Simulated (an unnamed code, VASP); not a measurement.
# RbAu: VASP beside the unnamed code

Aim: how closely do two programs agree when they are given the same cell, functional and k mesh? The cell is taken from a series of VASP runs on this material, whose earlier steps may have relaxed, scaled or displaced it; both programs get it as it stands.

Main program and level: unnamed code; plane waves, with VASP 6.6.1 beside it; relaxation of cell and atoms at r2SCAN with rVV10.

### Step 1. The structure

Symmetry: Pm-3m, No. 221, cubic system. The conventional cell has a = 4.040 Å, b = 4.040 Å, c = 4.040 Å, α = 90.00°, β = 90.00°, γ = 90.00°. Nearest to Au lie 8 Rb at 3.50 Å. Rb has 8 Au at 3.50 Å nearest. Farther neighbours are not listed.

Structure file:

```xyz
2
Lattice="4.0401 0.0000 0.0000 0.0000 4.0401 0.0000 0.0000 0.0000 4.0401" Properties=species:S:1:pos:R:3 pbc="T T T"
Au    0.0000    0.0000    0.0000
Rb    2.0201    2.0201    2.0201
```

### Step 2. VASP: relaxation of cell and atoms, r2SCAN with rVV10

The relaxed volume is the usual yardstick between codes: its relative difference is about their pressure difference at one cell divided by the bulk modulus.

Lines of VASP's logs that name or quote its potential files are left out.

The input, INCAR:

```
SYSTEM = RbAu
PREC = Accurate
ENCUT = 450
EDIFF = 1E-06
NELM = 100
ISMEAR = 1
SIGMA = 0.15
LREAL = .FALSE.
ALGO = Normal
METAGGA = R2SCAN
LUSE_VDW = .TRUE.
IVDW_NL = 2
BPARAM = 11.95
CPARAM = 0.0093
LASPH = .TRUE.
NBANDS = 16
LORBIT = 11
LWAVE = .FALSE.
LCHARG = .FALSE.
KPAR = 4
IBRION = 2
NSW = 50
ISIF = 3
EDIFFG = -0.006
```

The input, POSCAR:

```
RbAu
1.0
    4.0401212265      0.0000000000      0.0000000000
    0.0000000000      4.0401212265      0.0000000000
    0.0000000000      0.0000000000      4.0401212265
Au Rb
1 1
Direct
    0.0000000000      0.0000000000      0.0000000000
    0.5000000000      0.5000000000      0.5000000000
```

The input, KPOINTS:

```
Automatic mesh
0
Gamma
12 12 12
0 0 0
```

PAW data sets: Au and Rb_sv (PBE family, release 64).

Launch:

```console
mpirun -np 4 vasp_std
```

Numbers of over 12 decimals in the logs are rounded to 6 here.

The program printed:

```text
[banner, memory and clock lines left out]
running    4 mpi-ranks, on    1 nodes
 distrk:  each k-point on    1 cores,    4 groups
 distr:  one band on    1 cores,    1 groups

 POSCAR found type information on POSCAR AuRb
 POSCAR found :  2 types and       2 ions
|                                                                             |
|               ----> ADVICE to this user running VASP <----                  |
|                                                                             |
|     You have switched on vdW-DFT.                                           |
|     This routine was written and supplied by Jiri Klimes. We recommend      |
|     that you carefully read and cite the following publications:            |
|       J. Klimes, D.R. Bowler, A. Michelides                                 |
|          J. Phys.: Cond Matt. 22 022201 (2010)                              |
|       J. Klimes, D.R. Bowler, A. Michelides                                 |
|          Phys. Rev. B. 83, 195131 (2011)                                    |
|     and references therein.                                                 |
|                                                                             |

|                                                                             |
|               ----> ADVICE to this user running VASP <----                  |
|                                                                             |
|     You enforced a specific xc type in the INCAR file but a different       |
|     [... a line on the potential file left out ...]
|     I HOPE YOU KNOW WHAT YOU ARE DOING!                                     |
|                                                                             |

 LDA part: xc-table for (None), standard interpolation
 POSCAR, INCAR and KPOINTS ok, starting setup
 FFT: planning ... GRIDC
 FFT: planning ... GRID_SOFT
 FFT: planning ... GRID
 WAVECAR not read
 entering main loop
       N       E                     dE             d eps       ncg     rms          rms(c)
Total rVV10 correction in eV:      0.5758310    22.0037345
Total rVV10 correction in eV:      0.5758310    22.0037345
Total rVV10 correction in eV:      0.5758310    22.0037345
Total rVV10 correction in eV:      0.5758310    22.0037345
DAV:   1     0.268242721321E+02    0.26824E+02   -0.88749E+03  2808   0.994E+02
DAV:   2    -0.676838444807E+02   -0.94508E+02   -0.89271E+02  3656   0.211E+02
DAV:   3    -0.716030457488E+02   -0.39192E+01   -0.39057E+01  4216   0.392E+01
DAV:   4    -0.716649757269E+02   -0.61930E-01   -0.61918E-01  3688   0.354E+00
DAV:   5    -0.716659569479E+02   -0.98122E-03   -0.98120E-03  3712   0.357E-01    0.467E+00
Total rVV10 correction in eV:      0.5699276    22.0037336
Total rVV10 correction in eV:      0.5699276    22.0037336
Total rVV10 correction in eV:      0.5699276    22.0037336
Total rVV10 correction in eV:      0.5699276    22.0037336
DAV:   6    -0.646271177174E+02    0.70388E+01   -0.40376E+00  3672   0.148E+01    0.288E+00
Total rVV10 correction in eV:      0.5754936    22.0037336
Total rVV10 correction in eV:      0.5754936    22.0037336
Total rVV10 correction in eV:      0.5754936    22.0037336
Total rVV10 correction in eV:      0.5754936    22.0037336
DAV:   7    -0.645572061024E+02    0.69912E-01   -0.17455E-01  3352   0.318E+00    0.145E+00
Total rVV10 correction in eV:      0.5865028    22.0037336
Total rVV10 correction in eV:      0.5865028    22.0037336
Total rVV10 correction in eV:      0.5865028    22.0037336
Total rVV10 correction in eV:      0.5865028    22.0037336
DAV:   8    -0.645521587731E+02    0.50473E-02   -0.27036E-01  3536   0.338E+00    0.992E-01
Total rVV10 correction in eV:      0.5862743    22.0037336
Total rVV10 correction in eV:      0.5862743    22.0037336
Total rVV10 correction in eV:      0.5862743    22.0037336
Total rVV10 correction in eV:      0.5862743    22.0037336
DAV:   9    -0.645424107078E+02    0.97481E-02   -0.33010E-02  2832   0.132E+00    0.249E-01
Total rVV10 correction in eV:      0.5857431    22.0037336
Total rVV10 correction in eV:      0.5857431    22.0037336
Total rVV10 correction in eV:      0.5857431    22.0037336
Total rVV10 correction in eV:      0.5857431    22.0037336
DAV:  10    -0.645420164093E+02    0.39430E-03   -0.98102E-03  3384   0.679E-01    0.146E-01
Total rVV10 correction in eV:      0.5863446    22.0037336
Total rVV10 correction in eV:      0.5863446    22.0037336
Total rVV10 correction in eV:      0.5863446    22.0037336
Total rVV10 correction in eV:      0.5863446    22.0037336
DAV:  11    -0.645419680067E+02    0.48403E-04   -0.13186E-03  3048   0.243E-01    0.154E-02
Total rVV10 correction in eV:      0.5862113    22.0037336
Total rVV10 correction in eV:      0.5862113    22.0037336
Total rVV10 correction in eV:      0.5862113    22.0037336
Total rVV10 correction in eV:      0.5862113    22.0037336
DAV:  12    -0.645419690675E+02   -0.10608E-05   -0.86526E-05  3240   0.718E-02    0.207E-02
Total rVV10 correction in eV:      0.5862471    22.0037336
Total rVV10 correction in eV:      0.5862471    22.0037336
Total rVV10 correction in eV:      0.5862471    22.0037336
Total rVV10 correction in eV:      0.5862471    22.0037336
DAV:  13    -0.645419647686E+02    0.42989E-05   -0.13004E-05  3504   0.253E-02    0.519E-03
Total rVV10 correction in eV:      0.5862532    22.0037336
Total rVV10 correction in eV:      0.5862532    22.0037336
Total rVV10 correction in eV:      0.5862532    22.0037336
Total rVV10 correction in eV:      0.5862532    22.0037336
DAV:  14    -0.645419645720E+02    0.19659E-06   -0.14426E-06  2176   0.824E-03
Total rVV10 correction in eV:      0.5862549    22.0037336
Total rVV10 correction in eV:      0.5862549    22.0037336
Total rVV10 correction in eV:      0.5862549    22.0037336
Total rVV10 correction in eV:      0.5862549    22.0037336
Total rVV10 correction in eV:      0.5862526    22.0037336
Total rVV10 correction in eV:      0.5862526    22.0037336
Total rVV10 correction in eV:      0.5862526    22.0037336
Total rVV10 correction in eV:      0.5862526    22.0037336
   1 F= -.64541965E+02 E0= -.64542005E+02  d E =-.645420E+02
 curvature:   0.00 expect dE= 0.000E+00 dE for cont linesearch  0.000E+00
 trial: gam= 0.00000 g(F)=  0.000E+00 g(S)=  0.472E-05 ort = 0.000E+00 (trialstep = 0.100E+01)
 search vector abs. value=  0.472E-05
 reached required accuracy - stopping structural energy minimisation
```

Hardware: 4 MPI ranks of AMD EPYC 9R14 (Zen 4), shared host.

From OUTCAR (step 2):

```text
ion  position               nearest neighbor table
   1  0.000  0.000  0.000-   2 3.50   2 3.50   2 3.50   2 3.50   2 3.50   2 3.50   2 3.50   2 3.50

  LATTYP: Found a simple cubic cell.
 ALAT       =     4.0401212265

 Subroutine GETGRP returns: Found 48 space group operations
 (whereof 48 operations were pure point group operations)

The static configuration has the point symmetry O_h .

 Found     84 irreducible k-points:

   k-points           NKPTS =     84   k-points in BZ     NKDIM =     84   number of bands    NBANDS=     16

   dimension x,y,z NGX =    28 NGY =   28 NGZ =   28
   dimension x,y,z NGXF=    56 NGYF=   56 NGZF=   56

   ENCUT  =  450.0 eV  33.07 Ry    5.75 a.u.   6.99  6.99  6.99*2*pi/ulx,y,z

   NELECT =      20.0000    total number of electrons

 k-points in reciprocal lattice and weights: Automatic mesh
   0.00000000  0.00000000  0.00000000       0.001
   0.08333333  0.00000000  0.00000000       0.003
   0.16666667  0.00000000  0.00000000       0.003
   0.25000000  0.00000000  0.00000000       0.003
   0.33333333  0.00000000  0.00000000       0.003
   0.41666667  0.00000000  0.00000000       0.003
   0.50000000  0.00000000  0.00000000       0.002
   0.08333333  0.08333333  0.00000000       0.007
   0.16666667  0.08333333  0.00000000       0.014
[...]
0.50000000  0.50000000  0.41666667       0.003
   0.50000000  0.50000000  0.50000000       0.001

 average (electrostatic) potential at core
       1 -75.4618       2 -41.6812

 E-fermi :   2.4024

 k-point     1 :       0.0000    0.0000    0.0000
  band No.  band energies     occupation
    ...
      6      -1.2410      2.00000
      7      -1.2410      2.00000
      8      -0.6829      2.00000
      9      -0.6829      2.00000
     10      -0.6829      2.00000
     11       7.0628      0.00000
     12       7.0628      0.00000
     13       8.8997      0.00000
     14       8.8997      0.00000
     15       8.8997      0.00000
    ...

 k-point     2 :       0.0833    0.0000    0.0000
  band No.  band energies     occupation
    ...
      6      -1.2337      2.00000
      7      -1.2087      2.00000
      8      -0.6874      2.00000
      9      -0.6874      2.00000
     10      -0.6802      2.00000
     11       6.8443      0.00000
     12       7.0572      0.00000
     13       8.7350      0.00000
     14       8.7401      0.00000
     15       8.7401      0.00000
    ...

 k-point     3 :       0.1667    0.0000    0.0000
  band No.  band energies     occupation
    ...
      6      -1.2136      2.00000
      7      -1.1111      2.00000
      8      -0.6997      2.00000
      9      -0.6997      2.00000
     10      -0.6730      2.00000
     11       6.0744      0.00000
     12       7.0412      0.00000
     13       8.3725      0.00000
     14       8.3725      0.00000
     15       8.8313      0.00000
    ...

  Total        0.0080777      0.0080777      0.0080777      0.0000000      0.0000000      0.0000000
  in kB        0.1962536      0.1962536      0.1962536      0.0000000      0.0000000      0.0000000
  external PRESSURE =       0.1962536 kB  Pullay stress =       0.0000000 kB

  energy-cutoff  :      450.00
  volume of cell :       65.95
      direct lattice vectors                 reciprocal lattice vectors
     4.040121227  0.000000000  0.000000000     0.247517325  0.000000000  0.000000000
     0.000000000  4.040121227  0.000000000     0.000000000  0.247517325  0.000000000
     0.000000000  0.000000000  4.040121227     0.000000000  0.000000000  0.247517325

 POSITION                                       TOTAL-FORCE (eV/Angst)
 -----------------------------------------------------------------------------------
      0.00000      0.00000      0.00000         0.000000      0.000000      0.000000
      2.02006      2.02006      2.02006         0.000000      0.000000      0.000000
 -----------------------------------------------------------------------------------
    total drift:                                0.000000      0.000000      0.000000

  FREE ENERGIE OF THE ION-ELECTRON SYSTEM (eV)
  ---------------------------------------------------
  free  energy   TOTEN  =       -64.5419645720 eV

  energy  without entropy=      -64.5420869444  energy(sigma->0) =      -64.54200536

 reached required accuracy - stopping structural energy minimisation

 total charge
# of ion       s       p       d       tot
------------------------------------------
    1        0.842   0.023   8.824   9.689
    2        1.947   5.390   0.035   7.373
--------------------------------------------------
tot          2.789   5.413   8.859  17.061

[... 3 further parts left out ...]
```

CONTCAR:

```
RbAu
   1.00000000000000
     4.0401212265000002    0.0000000000000000    0.0000000000000000
     0.0000000000000000    4.0401212265000002    0.0000000000000000
     0.0000000000000000    0.0000000000000000    4.0401212265000002
  Au              Rb
     1     1
Direct
     0.0000000000000000    0.0000000000000000    0.0000000000000000
     0.5000000000000000    0.5000000000000000    0.5000000000000000
```

Methfessel-Paxton smearing is not meant for a cell with a gap.

[end of part 1 of 2]

[Lines on the potential files, build, host, timing and source positions are cut from VASP's logs without a mark.]

[Logs are printed without paths, hosts, clocks, repeated set-up lines and the standing remarks that a program may print on its own settings, such as how far it seeks lower states.]

[Hosts, paths, dates, database ids (printed as entryN), source tags and the programs' standing remarks are cut or masked in the printed files.]
